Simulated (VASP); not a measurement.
# MnSe (Fm-3m) in VASP: single point with r2SCAN

Aim: the single point of MnSe with r2SCAN.

All numbers are computed with VASP 6.6.1; they aren't measurements. Logs are shortened: lines on timing, memory, paths and dates and some standing lists are left out, and cuts for length are marked.

## Step 1: The cell of the first run

The structure is cubic, space group Fm-3m (No. 225). The conventional cell has a = 5.646 Å, b = 5.646 Å, c = 5.646 Å, α = 90.00°, β = 90.00°, γ = 90.00°. Within 3.7 Å of Mn (site symmetry m-3m) lie 6 Se at 2.82 Å. Se (site symmetry m-3m) has 6 Mn at 2.82 Å within 3.7 Å.

## Step 2: Single point, r2SCAN, collinear spin, ferromagnetic start (22.50 Å³/atom)

The input, POSCAR:

```
MnSe
1.0
    0.0000000000      2.8231028658      2.8231028658
    2.8231028658      0.0000000000      2.8231028658
    2.8231028658      2.8231028658      0.0000000000
Mn Se
1 1
Direct
    0.0000000000      0.0000000000      0.0000000000
    0.5000000000      0.5000000000      0.5000000000
```

The input, INCAR.step1:

```
SYSTEM = MnSe
ALGO = Normal
EDIFF = 1E-4
ENCUT = 520
GGA = PE
ISMEAR = 0
ISPIN = 2
LASPH = .TRUE.
LCHARG = .FALSE.
LMAXMIX = 4
LREAL = .FALSE.
LWAVE = .TRUE.
MAGMOM = 4.98 0.16
NBANDS = 20
NELM = 150
PREC = Accurate
SIGMA = 0.1
```

The input, INCAR.step2:

```
SYSTEM = MnSe
ALGO = Normal
EDIFF = 1E-6
ENCUT = 520
ISIF = 2
ISMEAR = 0
ISPIN = 2
ISTART = 1
LASPH = .TRUE.
LCHARG = .FALSE.
LMAXMIX = 4
LMIXTAU = .TRUE.
LORBIT = 11
LREAL = .FALSE.
LWAVE = .FALSE.
MAGMOM = 4.98 0.16
METAGGA = R2SCAN
NBANDS = 20
NELM = 150
PREC = Accurate
SIGMA = 0.1
```

The input, KPOINTS:

```
k-points
0
G
  14 14 14
  0 0 0
```

Potentials or basis: VASP PAW PBE potentials, release 64 (Mn_pv, Se).

The run is started by

```bash
cat potpaw_PBE.64/Mn_pv/POTCAR potpaw_PBE.64/Se/POTCAR > POTCAR
cp INCAR.step1 INCAR
mpirun -np 1 vasp_std > vasp.out
cp INCAR.step2 INCAR
mpirun -np 1 vasp_std > vasp.out
```

OUTCAR:

```text
SYSTEM = MnSe
   EDIFF = 1E-6
   ENCUT = 520
   ISIF = 2
   ISMEAR = 0
   ISPIN = 2
   ISTART = 1
   LASPH = .TRUE.
   LORBIT = 11
   LREAL = .FALSE.
   METAGGA = R2SCAN
   NELM = 150
   PREC = Accurate

 ion  position               nearest neighbor table
   1  0.000  0.000  0.000-   2 2.82   2 2.82   2 2.82   2 2.82   2 2.82   2 2.82
   2  0.500  0.500  0.500-   1 2.82   1 2.82   1 2.82   1 2.82   1 2.82   1 2.82

  LATTYP: Found a face centered cubic cell.
 ALAT       =     5.6462057316

  Lattice vectors:

 A1 = (   0.0000000000,   2.8231028658,   2.8231028658)
 A2 = (   2.8231028658,   0.0000000000,   2.8231028658)
 A3 = (   2.8231028658,   2.8231028658,   0.0000000000)

Analysis of symmetry for initial positions (statically):
=====================================================================
 Subroutine PRICEL returns:
 Original cell was already a primitive cell.

 Routine SETGRP: Setting up the symmetry group for a
 face centered cubic supercell.

 Subroutine GETGRP returns: Found 48 space group operations
 (whereof 48 operations were pure point group operations)
 out of a pool of 48 trial point group operations.

The static configuration has the point symmetry O_h .

Analysis of symmetry for dynamics (positions and initial velocities):
=====================================================================
 Subroutine PRICEL returns:
 Original cell was already a primitive cell.

 Routine SETGRP: Setting up the symmetry group for a
 face centered cubic supercell.

 Subroutine GETGRP returns: Found 48 space group operations
 (whereof 48 operations were pure point group operations)
 out of a pool of 48 trial point group operations.

The dynamic configuration has the point symmetry O_h .

Analysis of structural, dynamic, and magnetic symmetry:
=====================================================================
 Subroutine PRICEL returns:
 Original cell was already a primitive cell.

 Routine SETGRP: Setting up the symmetry group for a
 face centered cubic supercell.

 Subroutine GETGRP returns: Found 48 space group operations
 (whereof 48 operations were pure point group operations)
 out of a pool of 48 trial point group operations.

The overall configuration has the point symmetry O_h .

 Subroutine INISYM returns: Found 48 space group operations
 (whereof 48 operations are pure point group operations),
 and found     1 'primitive' translations

----------------------------------------------------------------------------------------

                                     Primitive cell

  volume of cell :      44.9998

  direct lattice vectors                    reciprocal lattice vectors
     0.000000000  2.823102866  2.823102866    -0.177110089  0.177110089  0.177110089
     2.823102866  0.000000000  2.823102866     0.177110089 -0.177110089  0.177110089
     2.823102866  2.823102866  0.000000000     0.177110089  0.177110089 -0.177110089

  length of vectors
     3.992470361  3.992470361  3.992470361     0.306763673  0.306763673  0.306763673

  position of ions in fractional coordinates (direct lattice)
     0.000000000  0.000000000  0.000000000
     0.500000000  0.500000000  0.500000000

  ion indices of the primitive-cell ions
   primitive index   ion index
                 1           1
                 2           2

----------------------------------------------------------------------------------------

 KPOINTS: k-points

Automatic generation of k-mesh.
 Grid dimensions read from file:
 generate k-points for:   14   14   14

 Generating k-lattice:

  Cartesian coordinates                     Fractional coordinates (reciprocal lattice)
    -0.012650721  0.012650721  0.012650721     0.071428571  0.000000000  0.000000000
     0.012650721 -0.012650721  0.012650721     0.000000000  0.071428571  0.000000000
     0.012650721  0.012650721 -0.012650721     0.000000000  0.000000000  0.071428571

  Length of vectors
     0.021911691  0.021911691  0.021911691

  Shift w.r.t. Gamma in fractional coordinates (k-lattice)
     0.000000000  0.000000000  0.000000000

 Subroutine IBZKPT returns following result:
 ===========================================

 Found    104 irreducible k-points:

 Following reciprocal coordinates:
            Coordinates               Weight
  0.000000  0.000000  0.000000      1.000000
  0.071429  0.000000  0.000000      8.000000
  0.142857  0.000000  0.000000      8.000000
  0.214286  0.000000  0.000000      8.000000
  0.285714  0.000000  0.000000      8.000000
  0.357143  0.000000  0.000000      8.000000
[... 16 lines left out ...]
  0.214286  0.142857  0.000000     24.000000
  0.285714  0.142857  0.000000     24.000000
 [... further k-points ...]
   k-points           NKPTS =    104   k-points in BZ     NKDIM =    104   number of bands    NBANDS=     20
   number of dos      NEDOS =    301   number of ions     NIONS =      2
   total plane-waves  NPLWV =  27000
   dimension x,y,z NGX =    30 NGY =   30 NGZ =   30
   dimension x,y,z NGXF=    60 NGYF=   60 NGZF=   60
   ions per type =               1   1
   NGX,Y,Z   is equivalent  to a cutoff of  12.49, 12.49, 12.49 a.u.
   NGXF,Y,Z  is equivalent  to a cutoff of  24.98, 24.98, 24.98 a.u.
 SYSTEM =  MnSe
   PREC   = accura    normal or accurate (medium, high low for compatibility)
   ISTART =      1    job   : 0-new  1-cont  2-samecut
   ICHARG =      0    charge: 1-file 2-atom 10-const
   ISPIN  =      2    spin polarized calculation?
   LNONCOLLINEAR =      F non collinear calculations
   LSORBIT =      F    spin-orbit coupling
   LASPH  =      T    aspherical Exc in radial PAW
   ENCUT  =  520.0 eV  38.22 Ry    6.18 a.u.   7.42  7.42  7.42*2*pi/ulx,y,z
   NELM   =    150;   NELMIN=  2; NELMDL=  0     # of ELM steps
   EDIFF  = 0.1E-05   stopping-criterion for ELM
   LREAL  =      F    real-space projection
   EDIFFG = 0.1E-04   stopping-criterion for IOM
   NSW    =      0    number of steps for IOM
   IBRION =     -1    ionic relax: 0-MD 1-quasi-New 2-CG
   NFREE  =      0    steps in history (QN), initial steepest desc. (CG)
   ISIF   =      2    stress and relaxation
   ISYM   =      2    0-nonsym 1-usesym 2-fastsym
   POTIM  = 0.5000    time-step for ionic-motion
   TEBEG  =    0.0;   TEEND  =   0.0 temperature during run
   PSTRESS=    0.0 pullay stress
   NELECT =      19.0000    total number of electrons
   NUPDOWN=      -1.0000    fix difference up-down
   EMIN   =  10.00;   EMAX   =-10.00  energy-range for DOS
   EFERMI =   0.00;   METHOD = LEGACY
   ISMEAR =     0;   SIGMA  =   0.10  broadening in eV -4-tet -1-fermi 0-gaus
   EFERMI_NEDOS =   21; number of points for ismear=-14 and -15
   IALGO  =     38    algorithm
   IMIX   =      4    mixing-type and parameters
     AMIX     =   0.40;   BMIX     =  1.00
     AMIX_MAG =   1.60;   BMIX_MAG =  1.00
  volume/ion in A,a.u.               =      22.50       151.84
  Fermi-wavevector in a.u.,A,eV,Ry     =   1.228163  2.320891 20.522814  1.508384
  Thomas-Fermi vector in A             =   2.363099
   LORBIT       =     11    0 simple, 1 ext, 2 COOP (PROOUT), +10 PAW based schemes
   METAGGA = R2SCAN    functional components
   LHFCALC =     F    Hartree Fock is set to
   AEXX    =    0.0000 exact exchange contribution
   IVDW    =     0    specifies the selected vdW correction
   LEPSILON=     F    determine dielectric tensor
   LRPA    =     F    only Hartree local field effects (RPA)
 spin polarized calculation
 Gauss-broadening in eV      SIGMA  =   0.10
  energy-cutoff  :      520.00
  volume of cell :       45.00
 maximum number of plane-waves:      1243
 NGX is ok and might be reduce to    30
   NGX = 15   NGY = 15   NGZ = 15

 number of electron      18.9999993 magnetization       5.0000161

 Free energy of the ion-electron system (eV)
  ---------------------------------------------------
  ext. energy  EPLUGINS =         0.00000000
  ---------------------------------------------------
  free energy    TOTEN  =       -30.77362844 eV

  energy without entropy =      -30.77362740  energy(sigma->0) =      -30.77362792

 E-fermi :   4.5218     XC(G=0): -10.3292

 val. band max:        4.2737211745   @ k =   0.5000   0.0000   0.0000
 cond. band min:       4.7270609729   @ k =   0.5000   0.5000   0.0000
 fundamental gap:      0.4533397984
 Fermi energy:         4.5217529944

 spin component 1

 k-point     1 :       0.0000    0.0000    0.0000
  band No.  band energies     occupation
      1     -49.0644      1.00000
      2     -49.0644      1.00000
      3     -49.0643      1.00000
      4      -9.8360      1.00000
      5       0.3449      1.00000
      6       0.3449      1.00000
[... 12 lines left out ...]
     19      14.6816      0.00000
     20      14.6816      0.00000

 k-point     2 :       0.0714    0.0000    0.0000
  band No.  band energies     occupation
      1     -49.0645      1.00000
      2     -49.0644      1.00000
      3     -49.0643      1.00000
      4      -9.7969      1.00000
      5       0.3165      1.00000
      6       0.3275      1.00000
[... 12 lines left out ...]
     19      14.5403      0.00000
     20      15.3105      0.00000

 k-point     3 :       0.1429    0.0000    0.0000
  band No.  band energies     occupation
      1     -49.0648      1.00000
      2     -49.0644      1.00000
      3     -49.0643      1.00000
      4      -9.6840      1.00000
      5       0.1874      1.00000
      6       0.1875      1.00000
[... 12 lines left out ...]
     19      14.3298      0.00000
     20      16.7102      0.00000

 k-point     4 :       0.2143    0.0000    0.0000
  band No.  band energies     occupation
      1     -49.0652      1.00000
      2     -49.0645      1.00000
      3     -49.0644      1.00000
      4      -9.5106      1.00000
      5      -0.1511      1.00000
      6       0.0008      1.00000
[... 429 lines left out ...]
 k-point    23 :       0.2143    0.1429    0.0000
  band No.  band energies     occupation
      1     -49.0650      1.00000
      2     -49.0646      1.00000
      3     -49.0645      1.00000
      4      -9.5142      1.00000
      5      -0.3546      1.00000
      6       0.2192      1.00000
[... 12 lines left out ...]
     19      16.1569      0.00000
     20      17.6124      0.00000

 k-point    24 :       0.2857    0.1429    0.0000
  band No.  band energies     occupation
      1     -49.0654      1.00000
      2     -49.0646      1.00000
      3     -49.0646      1.00000
      4      -9.3424      1.00000
      5      -0.6355      1.00000
      6       0.0395      1.00000
[... 12 lines left out ...]
     19      16.0844      0.00000
     20      19.1697      0.00000

 [... further k-points ...]

 spin component 2

 k-point     1 :       0.0000    0.0000    0.0000
  band No.  band energies     occupation
      1     -42.7294      1.00000
      2     -42.7293      1.00000
      3     -42.7293      1.00000
      4      -9.6206      1.00000
      5       3.2402      1.00000
      6       3.2402      1.00000
[... 12 lines left out ...]
     19      16.7709      0.00000
     20      16.7713      0.00000

 k-point     2 :       0.0714    0.0000    0.0000
  band No.  band energies     occupation
      1     -42.7295      1.00000
      2     -42.7294      1.00000
      3     -42.7293      1.00000
      4      -9.5827      1.00000
      5       2.8384      1.00000
      6       3.1276      1.00000
[... 12 lines left out ...]
     19      15.8457      0.00000
     20      16.8955      0.00000

 k-point     3 :       0.1429    0.0000    0.0000
  band No.  band energies     occupation
      1     -42.7300      1.00000
      2     -42.7294      1.00000
      3     -42.7293      1.00000
      4      -9.4733      1.00000
      5       1.9875      1.00000
      6       2.8622      1.00000
[... 12 lines left out ...]
     19      15.8644      0.00000
     20      17.7149      0.00000

 k-point     4 :       0.2143    0.0000    0.0000
  band No.  band energies     occupation
      1     -42.7307      1.00000
      2     -42.7295      1.00000
      3     -42.7294      1.00000
      4      -9.3060      1.00000
      5       1.0583      1.00000
      6       2.5564      1.00000
[... 429 lines left out ...]
 k-point    23 :       0.2143    0.1429    0.0000
  band No.  band energies     occupation
      1     -42.7304      1.00000
      2     -42.7297      1.00000
      3     -42.7296      1.00000
      4      -9.3067      1.00000
      5       1.2508      1.00000
      6       2.5456      1.00000
[... 12 lines left out ...]
     19      17.6102      0.00000
     20      18.8852      0.00000

 k-point    24 :       0.2857    0.1429    0.0000
  band No.  band energies     occupation
      1     -42.7311      1.00000
      2     -42.7298      1.00000
      3     -42.7297      1.00000
      4      -9.1397      1.00000
      5       0.6097      1.00000
      6       2.1992      1.00000
[... 12 lines left out ...]
     19      17.5026      0.00000
     20      20.2679      0.00000

 [... further k-points ...]
[... 5 lines left out ...]
  --------------------------------------------------------------------------------------
  -------------------------------------------------------------------------------------
  Total       -1.6057152     -1.6057152     -1.6057152      0.0000000      0.0000000     -0.0000000
  in kB      -57.1701061    -57.1701061    -57.1701061      0.0000000      0.0000000     -0.0000000
  external PRESSURE =     -57.1701061 kB  Pullay stress =       0.0000000 kB

 VOLUME and BASIS-vectors are now :
 -----------------------------------------------------------------------------
  energy-cutoff  :      520.00
  volume of cell :       45.00
      direct lattice vectors                 reciprocal lattice vectors
     0.000000000  2.823102866  2.823102866    -0.177110089  0.177110089  0.177110089
     2.823102866  0.000000000  2.823102866     0.177110089 -0.177110089  0.177110089
     2.823102866  2.823102866  0.000000000     0.177110089  0.177110089 -0.177110089

 POSITION                                       TOTAL-FORCE (eV/Angst)
 -----------------------------------------------------------------------------------
      0.00000      0.00000      0.00000         0.000000      0.000000     -0.000000
      2.82310      2.82310      2.82310        -0.000000     -0.000000      0.000000
 -----------------------------------------------------------------------------------
    total drift:                               -0.000000      0.000000      0.000000

  FREE ENERGIE OF THE ION-ELECTRON SYSTEM (eV)
  ---------------------------------------------------
  free  energy   TOTEN  =       -30.7736284355 eV

  energy  without entropy=      -30.7736274049  energy(sigma->0) =      -30.77362792

 total charge

# of ion       s       p       d       tot
------------------------------------------
    1        0.206   6.122   4.860  11.187
    2        1.437   2.459   0.017   3.913
--------------------------------------------------
tot          1.643   8.581   4.877  15.100

 magnetization (x)

# of ion       s       p       d       tot
------------------------------------------
    1        0.055   0.033   4.459   4.547
    2        0.022   0.069   0.010   0.101
--------------------------------------------------
tot          0.078   0.102   4.469   4.649
```

Wall time 6.9 min (1 thread of Intel Xeon Platinum 8488C (Sapphire Rapids), shared host); peak memory 0.3 GiB.

What came out:

| Quantity | Value |
| --- | --- |
| Free energy | -30.7736 eV |
| Pressure | -5.7 GPa |
| Band gap on the k mesh | 0.45 eV (least direct gap 1.87 eV) |
| Net moment | 5.00 μB per cell |
| Site moments | Mn +4.55; Se +0.10 μB |
| Valence electrons inside the program's atomic spheres | Mn 11.19; Se 3.91 |

Caveat: the cell stands under tension; the PAW data sets were made with another functional, which shifts forces and pressure a little; a cell with one magnetic atom can't hold antiferromagnetic order, which such compounds often take.
